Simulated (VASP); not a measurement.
# Mo3Os (Pm-3n) in VASP: a series of runs

Runs on Mo3Os. Level: PBEsol. Tasks: single point, relaxation of volume and atoms at fixed shape.

Everything below comes from runs of VASP 6.6.1. Logs are shortened: lines on timing, memory, paths and dates and some standing lists are left out, and cuts for length are marked.

## (1) The cell of the first run

The structure is cubic, space group Pm-3n (No. 223). Conventional cell: a = 4.947 Å, b = 4.947 Å, c = 4.947 Å, α = 90.00°, β = 90.00°, γ = 90.00°. Mo (site symmetry -4m2) has 10 Mo at 2.47 to 3.03 Å and 4 Os at 2.77 Å within 3.3 Å. Within 3.6 Å of Os (site symmetry m-3) lie 12 Mo at 2.77 Å.

## (2) Single point, PBEsol

Input file INCAR:

```
SYSTEM = Mo3Os
  PREC = Accurate
  ENCUT = 520
  EDIFF = 1E-6
  ISMEAR = -1
  SIGMA = 0.05
  LREAL = .False.
  LASPH = .True.
  NELM = 100
  ALGO = Normal
  ISIF = 2
  LWAVE = .False.
  LCHARG = .True.
  GGA = PS
  LELF = .True.
  LVHAR = .True.
  NBANDS = 60
```

Input file KPOINTS:

```
regular mesh
0
Gamma
  4 4 4
  0 0 0
```

Input file POSCAR:

```
Mo3Os
1.0
    4.9467673297      0.0000000000      0.0000000000
    0.0000000000      4.9467673297      0.0000000000
    0.0000000000      0.0000000000      4.9467673297
Mo Os
6 2
Direct
    0.2500000000      0.0000000000      0.5000000000
    0.5000000000      0.7500000000      0.0000000000
    0.7500000000      0.0000000000      0.5000000000
    0.5000000000      0.2500000000      0.0000000000
    0.0000000000      0.5000000000      0.7500000000
    0.0000000000      0.5000000000      0.2500000000
    0.0000000000      0.0000000000      0.0000000000
    0.5000000000      0.5000000000      0.5000000000
```

Potentials or basis: VASP PAW PBE potentials, release 64 (Mo_sv, Os).

On the command line:

```console
$ cat potpaw_PBE.64/Mo_sv/POTCAR potpaw_PBE.64/Os/POTCAR > POTCAR
$ mpirun -np 1 vasp_std > vasp.out
```

OUTCAR:

```text
SYSTEM = Mo3Os
   PREC = Accurate
   ENCUT = 520
   EDIFF = 1E-6
   ISMEAR = -1
   LREAL = .False.
   LASPH = .True.
   NELM = 100
   ISIF = 2
   GGA = PS

 ion  position               nearest neighbor table
   1  0.250  0.000  0.500-   3 2.47   3 2.47   8 2.77   7 2.77   8 2.77   7 2.77   5 3.03   6 3.03
                             6 3.03   5 3.03   4 3.03   2 3.03   4 3.03   2 3.03
   2  0.500  0.750  0.000-   4 2.47   4 2.47   8 2.77   8 2.77   7 2.77   7 2.77   6 3.03   5 3.03
                             6 3.03   5 3.03   1 3.03   1 3.03   3 3.03   3 3.03
   3  0.750  0.000  0.500-   1 2.47   1 2.47   8 2.77   7 2.77   8 2.77   7 2.77   5 3.03   6 3.03
                             6 3.03   5 3.03   4 3.03   2 3.03   4 3.03   2 3.03
   4  0.500  0.250  0.000-   2 2.47   2 2.47   8 2.77   8 2.77   7 2.77   7 2.77   6 3.03   5 3.03
                             6 3.03   5 3.03   3 3.03   1 3.03   3 3.03   1 3.03
   5  0.000  0.500  0.750-   6 2.47   6 2.47   8 2.77   7 2.77   7 2.77   8 2.77   3 3.03   4 3.03
                             1 3.03   3 3.03   1 3.03   2 3.03   4 3.03   2 3.03
   6  0.000  0.500  0.250-   5 2.47   5 2.47   8 2.77   7 2.77   7 2.77   8 2.77   3 3.03   4 3.03
                             1 3.03   3 3.03   1 3.03   2 3.03   4 3.03   2 3.03
   7  0.000  0.000  0.000-   1 2.77   2 2.77   3 2.77   4 2.77   5 2.77   6 2.77   1 2.77   3 2.77
                             5 2.77   6 2.77   2 2.77   4 2.77
   8  0.500  0.500  0.500-   1 2.77   2 2.77   3 2.77   4 2.77   5 2.77   6 2.77   2 2.77   4 2.77
                             1 2.77   3 2.77   5 2.77   6 2.77

  LATTYP: Found a simple cubic cell.
 ALAT       =     4.9467673297

  Lattice vectors:

 A1 = (   4.9467673297,   0.0000000000,   0.0000000000)
 A2 = (   0.0000000000,   4.9467673297,   0.0000000000)
 A3 = (   0.0000000000,   0.0000000000,   4.9467673297)

Analysis of symmetry for initial positions (statically):
=====================================================================
 Subroutine PRICEL returns:
 Original cell was already a primitive cell.

 Routine SETGRP: Setting up the symmetry group for a
 simple cubic supercell.

 Subroutine GETGRP returns: Found 48 space group operations
 (whereof 24 operations were pure point group operations)
 out of a pool of 48 trial point group operations.

The static configuration has the point symmetry T_h .
 The point group associated with its full space group is O_h .

Analysis of symmetry for dynamics (positions and initial velocities):
=====================================================================
 Subroutine PRICEL returns:
 Original cell was already a primitive cell.

 Routine SETGRP: Setting up the symmetry group for a
 simple cubic supercell.

 Subroutine GETGRP returns: Found 48 space group operations
 (whereof 24 operations were pure point group operations)
 out of a pool of 48 trial point group operations.

The dynamic configuration has the point symmetry T_h .
 The point group associated with its full space group is O_h .

 Subroutine INISYM returns: Found 48 space group operations
 (whereof 24 operations are pure point group operations),
 and found     1 'primitive' translations

----------------------------------------------------------------------------------------

                                     Primitive cell

  volume of cell :     121.0499

  direct lattice vectors                    reciprocal lattice vectors
     4.946767330  0.000000000  0.000000000     0.202152221  0.000000000  0.000000000
     0.000000000  4.946767330  0.000000000     0.000000000  0.202152221  0.000000000
     0.000000000  0.000000000  4.946767330     0.000000000  0.000000000  0.202152221

  length of vectors
     4.946767330  4.946767330  4.946767330     0.202152221  0.202152221  0.202152221

  position of ions in fractional coordinates (direct lattice)
     0.250000000  0.000000000  0.500000000
     0.500000000  0.750000000  0.000000000
     0.750000000  0.000000000  0.500000000
     0.500000000  0.250000000  0.000000000
     0.000000000  0.500000000  0.750000000
     0.000000000  0.500000000  0.250000000
     0.000000000  0.000000000  0.000000000
     0.500000000  0.500000000  0.500000000

  ion indices of the primitive-cell ions
   primitive index   ion index
                 1           1
                 2           2
                 3           3
                 4           4
                 5           5
                 6           6
                 7           7
                 8           8

----------------------------------------------------------------------------------------

 KPOINTS: regular mesh

Automatic generation of k-mesh.
 Grid dimensions read from file:
 generate k-points for:    4    4    4

 Generating k-lattice:

  Cartesian coordinates                     Fractional coordinates (reciprocal lattice)
     0.050538055  0.000000000  0.000000000     0.250000000  0.000000000  0.000000000
     0.000000000  0.050538055  0.000000000     0.000000000  0.250000000  0.000000000
     0.000000000  0.000000000  0.050538055     0.000000000  0.000000000  0.250000000

  Length of vectors
     0.050538055  0.050538055  0.050538055

  Shift w.r.t. Gamma in fractional coordinates (k-lattice)
     0.000000000  0.000000000  0.000000000

 Subroutine IBZKPT returns following result:
 ===========================================

 Found     10 irreducible k-points:

 Following reciprocal coordinates:
            Coordinates               Weight
  0.000000  0.000000  0.000000      1.000000
  0.250000  0.000000  0.000000      6.000000
  0.500000  0.000000  0.000000      3.000000
  0.250000  0.250000  0.000000     12.000000
  0.500000  0.250000  0.000000     12.000000
  0.500000  0.500000  0.000000      3.000000
  0.250000  0.250000  0.250000      8.000000
  0.500000  0.250000  0.250000     12.000000
  0.500000  0.500000  0.250000      6.000000
  0.500000  0.500000  0.500000      1.000000
   k-points           NKPTS =     10   k-points in BZ     NKDIM =     10   number of bands    NBANDS=     60
   number of dos      NEDOS =    301   number of ions     NIONS =      8
   total plane-waves  NPLWV =  64000
   dimension x,y,z NGX =    40 NGY =   40 NGZ =   40
   dimension x,y,z NGXF=    80 NGYF=   80 NGZF=   80
   ions per type =               6   2
   NGX,Y,Z   is equivalent  to a cutoff of  13.44, 13.44, 13.44 a.u.
   NGXF,Y,Z  is equivalent  to a cutoff of  26.89, 26.89, 26.89 a.u.
 SYSTEM =  Mo3Os
   PREC   = accura    normal or accurate (medium, high low for compatibility)
   ISTART =      0    job   : 0-new  1-cont  2-samecut
   ICHARG =      2    charge: 1-file 2-atom 10-const
   ISPIN  =      1    spin polarized calculation?
   LNONCOLLINEAR =      F non collinear calculations
   LSORBIT =      F    spin-orbit coupling
   LASPH  =      T    aspherical Exc in radial PAW
   ENCUT  =  520.0 eV  38.22 Ry    6.18 a.u.   9.20  9.20  9.20*2*pi/ulx,y,z
   NELM   =    100;   NELMIN=  2; NELMDL= -5     # of ELM steps
   EDIFF  = 0.1E-05   stopping-criterion for ELM
   LREAL  =      F    real-space projection
   EDIFFG = 0.1E-04   stopping-criterion for IOM
   NSW    =      0    number of steps for IOM
   IBRION =     -1    ionic relax: 0-MD 1-quasi-New 2-CG
   NFREE  =      0    steps in history (QN), initial steepest desc. (CG)
   ISIF   =      2    stress and relaxation
   ISYM   =      2    0-nonsym 1-usesym 2-fastsym
   POTIM  = 0.5000    time-step for ionic-motion
   TEBEG  =    0.0;   TEEND  =   0.0 temperature during run
   PSTRESS=    0.0 pullay stress
   NELECT =     100.0000    total number of electrons
   NUPDOWN=      -1.0000    fix difference up-down
   EMIN   =  10.00;   EMAX   =-10.00  energy-range for DOS
   EFERMI =   0.00;   METHOD = LEGACY
   ISMEAR =    -1;   SIGMA  =   0.05  broadening in eV -4-tet -1-fermi 0-gaus
   EFERMI_NEDOS =   21; number of points for ismear=-14 and -15
   IALGO  =     38    algorithm
   IMIX   =      4    mixing-type and parameters
     AMIX     =   0.40;   BMIX     =  1.00
     AMIX_MAG =   1.60;   BMIX_MAG =  1.00
  volume/ion in A,a.u.               =      15.13       102.11
  Fermi-wavevector in a.u.,A,eV,Ry     =   1.536102  2.902812 32.104428  2.359609
  Thomas-Fermi vector in A             =   2.642798
   LORBIT       =      0    0 simple, 1 ext, 2 COOP (PROOUT), +10 PAW based schemes
   GGA     = PS    functional components
   LHFCALC =     F    Hartree Fock is set to
   AEXX    =    0.0000 exact exchange contribution
   IVDW    =     0    specifies the selected vdW correction
   LEPSILON=     F    determine dielectric tensor
   LRPA    =     F    only Hartree local field effects (RPA)
 non-spin polarized calculation
  energy-cutoff  :      520.00
  volume of cell :      121.05
 maximum number of plane-waves:      3294
 NGX is ok and might be reduce to    40
   NGX = 19   NGY = 19   NGZ = 19

 number of electron     100.0000000 magnetization

 Free energy of the ion-electron system (eV)
  ---------------------------------------------------
  ext. energy  EPLUGINS =         0.00000000
  ---------------------------------------------------
  free energy    TOTEN  =       -94.85034095 eV

  energy without entropy =      -94.78337820  energy(sigma->0) =      -94.81685958

 E-fermi :  11.7967     XC(G=0): -13.6985

 val. band max:       11.7516956048   @ k =   0.2500   0.2500   0.0000
 cond. band min:      11.8500793613   @ k =   0.5000   0.2500   0.0000
 fundamental gap:      0.0983837564
 Fermi energy:        11.7966718555

 k-point     1 :       0.0000    0.0000    0.0000
  band No.  band energies     occupation
      1     -49.4403      2.00000
      2     -49.3406      2.00000
      3     -49.3406      2.00000
      4     -49.0477      2.00000
      5     -49.0477      2.00000
      6     -49.0477      2.00000
[... 52 lines left out ...]
     59      13.9621      0.00000
     60      14.8298      0.00000

 k-point     2 :       0.2500    0.0000    0.0000
  band No.  band energies     occupation
      1     -49.4179      2.00000
      2     -49.3513      2.00000
      3     -49.3066      2.00000
      4     -49.0956      2.00000
      5     -49.0477      2.00000
      6     -49.0477      2.00000
[... 52 lines left out ...]
     59      14.1935      0.00000
     60      14.8449      0.00000

 k-point     3 :       0.5000    0.0000    0.0000
  band No.  band energies     occupation
      1     -49.3798      2.00000
      2     -49.3798      2.00000
      3     -49.2070      2.00000
      4     -49.2070      2.00000
      5     -49.0478      2.00000
      6     -49.0478      2.00000
[... 52 lines left out ...]
     59      13.7608      0.00000
     60      13.7615      0.00000

 k-point     4 :       0.2500    0.2500    0.0000
  band No.  band energies     occupation
      1     -49.3964      2.00000
      2     -49.3337      2.00000
      3     -49.2995      2.00000
      4     -49.1005      2.00000
      5     -49.0914      2.00000
      6     -49.0478      2.00000
[... 52 lines left out ...]
     59      14.0926      0.00000
     60      14.3531      0.00000

 k-point     5 :       0.5000    0.2500    0.0000
  band No.  band energies     occupation
      1     -49.3763      2.00000
      2     -49.3348      2.00000
      3     -49.2104      2.00000
      4     -49.2069      2.00000
      5     -49.0955      2.00000
      6     -49.0479      2.00000
[... 52 lines left out ...]
     59      14.2506      0.00000
     60      14.2792      0.00000

 k-point     6 :       0.5000    0.5000    0.0000
  band No.  band energies     occupation
      1     -49.3725      2.00000
      2     -49.2461      2.00000
      3     -49.2140      2.00000
      4     -49.2140      2.00000
      5     -49.1797      2.00000
      6     -49.0480      2.00000
[... 52 lines left out ...]
     59      14.3613      0.00000
     60      14.3972      0.00000

 k-point     7 :       0.2500    0.2500    0.2500
  band No.  band energies     occupation
      1     -49.3671      2.00000
      2     -49.3079      2.00000
      3     -49.3079      2.00000
      4     -49.0994      2.00000
      5     -49.0994      2.00000
      6     -49.0901      2.00000
[... 52 lines left out ...]
     59      14.1918      0.00000
     60      14.3516      0.00000

 k-point     8 :       0.5000    0.2500    0.2500
  band No.  band energies     occupation
      1     -49.3307      2.00000
      2     -49.3307      2.00000
      3     -49.2101      2.00000
      4     -49.2101      2.00000
      5     -49.0963      2.00000
      6     -49.0963      2.00000
[... 52 lines left out ...]
     59      13.9085      0.00000
     60      13.9087      0.00000

 k-point     9 :       0.5000    0.5000    0.2500
  band No.  band energies     occupation
      1     -49.3264      2.00000
      2     -49.2365      2.00000
      3     -49.2136      2.00000
      4     -49.2136      2.00000
      5     -49.1895      2.00000
      6     -49.0970      2.00000
[... 52 lines left out ...]
     59      14.1074      0.00000
     60      14.1537      0.00000

 k-point    10 :       0.5000    0.5000    0.5000
  band No.  band energies     occupation
      1     -49.2131      2.00000
      2     -49.2131      2.00000
      3     -49.2131      2.00000
      4     -49.2131      2.00000
      5     -49.2131      2.00000
      6     -49.2131      2.00000
[... 52 lines left out ...]
     59      13.9152      0.00000
     60      13.9753      0.00000

------------------------ aborting loop because EDIFF is reached ----------------------------------------

  FORCE on cell =-STRESS in cart. coord.  units (eV):
  Direction    XX          YY          ZZ          XY          YZ          ZX
  --------------------------------------------------------------------------------------
  -------------------------------------------------------------------------------------
  Total        0.4113468      0.4113468      0.4113468      0.0000000     -0.0000000     -0.0000000
  in kB        5.4444533      5.4444533      5.4444533      0.0000000     -0.0000000     -0.0000000
  external PRESSURE =       5.4444533 kB  Pullay stress =       0.0000000 kB

 VOLUME and BASIS-vectors are now :
 -----------------------------------------------------------------------------
  energy-cutoff  :      520.00
  volume of cell :      121.05
      direct lattice vectors                 reciprocal lattice vectors
     4.946767330  0.000000000  0.000000000     0.202152221  0.000000000  0.000000000
     0.000000000  4.946767330  0.000000000     0.000000000  0.202152221  0.000000000
     0.000000000  0.000000000  4.946767330     0.000000000  0.000000000  0.202152221

 POSITION                                       TOTAL-FORCE (eV/Angst)
 -----------------------------------------------------------------------------------
      1.23669      0.00000      2.47338        -0.000000      0.000000      0.000000
      2.47338      3.71008      0.00000        -0.000000     -0.000000      0.000000
      3.71008      0.00000      2.47338         0.000000     -0.000000     -0.000000
      2.47338      1.23669      0.00000         0.000000      0.000000      0.000000
      0.00000      2.47338      3.71008         0.000000     -0.000000     -0.000000
      0.00000      2.47338      1.23669         0.000000      0.000000     -0.000000
      0.00000      0.00000      0.00000         0.000000      0.000000     -0.000000
      2.47338      2.47338      2.47338         0.000000      0.000000     -0.000000
 -----------------------------------------------------------------------------------
    total drift:                                0.000000     -0.000000      0.000000

  FREE ENERGIE OF THE ION-ELECTRON SYSTEM (eV)
  ---------------------------------------------------
  free  energy   TOTEN  =       -94.8503409492 eV

  energy  without entropy=      -94.7833782025  energy(sigma->0) =      -94.81685958
```

Wall time 2 min (1 thread of AMD EPYC 7R13, shared host); peak memory 0.23 GiB.

What came out:

```
Free energy            : -94.8503 eV
Pressure               : 0.5 GPa
Band gap on the k mesh : zero (bands 50 and 51 overlap by 0.70 eV)
```

Caveat: the PAW data sets were made with another functional, which shifts forces and pressure a little; spin-orbit coupling is left out, which moves the levels of the heavy elements.

## (3) Relaxation of volume and atoms at fixed shape, PBEsol

This run uses another cell than the first one, of 15.33 Å³/atom.

Input file INCAR:

```
SYSTEM = Mo3Os
ALGO = Normal
EDIFF = 1E-6
EDIFFG = -0.01
ENCUT = 600
GGA = PS
IBRION = 2
ISIF = 8
ISMEAR = -1
LASPH = .TRUE.
LCHARG = .FALSE.
LREAL = .FALSE.
LWAVE = .FALSE.
NELM = 80
NSW = 60
PREC = Accurate
SIGMA = 0.05
```

Input file KPOINTS:

```
k-points
0
G
  4 4 4
  0 0 0
```

POSCAR, as its differences from that of step 2:

```diff
@@ -2,5 +2,5 @@
 1.0
-    4.9467673297      0.0000000000      0.0000000000
-    0.0000000000      4.9467673297      0.0000000000
-    0.0000000000      0.0000000000      4.9467673297
+    4.9680000000      0.0000000000      0.0000000000
+    0.0000000000      4.9680000000      0.0000000000
+    0.0000000000      0.0000000000      4.9680000000
 Mo Os
```

Potentials or basis: VASP PAW PBE potentials, release 64 (Mo_sv, Os).

On the command line:

```console
$ cat potpaw_PBE.64/Mo_sv/POTCAR potpaw_PBE.64/Os/POTCAR > POTCAR
$ mpirun -np 1 vasp_std > vasp.out
```

Run time: 5.6 min. Hardware: 1 thread of AMD EPYC 7R13, shared host; peak memory 0.26 GiB.

It converged, with:

```yaml
Free_energy: -94.8523 eV
Relaxed_volume: 15.16 Å³/atom
Relaxed_cell: a = 4.950 Å, b = 4.950 Å, c = 4.950 Å, α = 90.00°, β = 90.00°, γ = 90.00°
Space_group_after_relaxing_to_0.1_Å: Pm-3n (No. 223)
Energy_gained_by_relaxing: 1.8 meV/atom
Ionic_steps: 3
Pressure_after_relaxing: -0.1 GPa
Band_gap_on_the_k_mesh: zero (bands 50 and 51 overlap by 0.70 eV)
```

The path:
| step | energy change (eV) | largest force (eV/Å) | pressure (GPa) | volume (Å³) |
| --- | --- | --- | --- | --- |
| 1 | 0.0000 | 0.0000 | -3.41 | 122.62 |
| 2 | 0.1458 | 0.0000 | 12.27 | 116.91 |
| 3 | -0.0147 | 0.0000 | -0.05 | 121.26 |

Final structure:
```
Mo Os
1.0
     4.94969    0.00000    0.00000
     0.00000    4.94969    0.00000
     0.00000    0.00000    4.94969
Mo Os
6 2
Direct
  0.25000 0.00000 0.50000
  0.50000 0.75000 0.00000
  0.75000 0.00000 0.50000
  0.50000 0.25000 0.00000
  0.00000 0.50000 0.75000
  0.00000 0.50000 0.25000
  0.00000 0.00000 0.00000
  0.50000 0.50000 0.50000
```

Levels at points of the mesh, in eV from the Fermi level:
```csv
k point,band 46,band 47,band 48,band 49,band 50,band 51,band 52,band 53,band 54,band 55
"(0.00, 0.00, 0.00)",-2.19,-1.49,-1.49,-1.49,0.45,0.45,0.45,0.49,0.49,1.05
"(0.50, 0.00, 0.00)",-1.40,-1.10,-1.10,-0.26,-0.26,-0.19,-0.19,0.14,0.14,1.38
"(0.50, 0.50, 0.00)",-1.29,-1.29,-0.45,-0.45,-0.10,0.20,0.72,0.72,0.82,0.88
"(0.50, 0.50, 0.50)",-1.38,-1.38,-1.38,0.50,0.50,0.50,0.50,0.50,0.50,2.05
```

Caveat: the PAW data sets were made with another functional, which shifts forces and pressure a little; spin-orbit coupling is left out, which moves the levels of the heavy elements.

The gap in the log of VASP goes by the Fermi energy; the results here count the filled bands.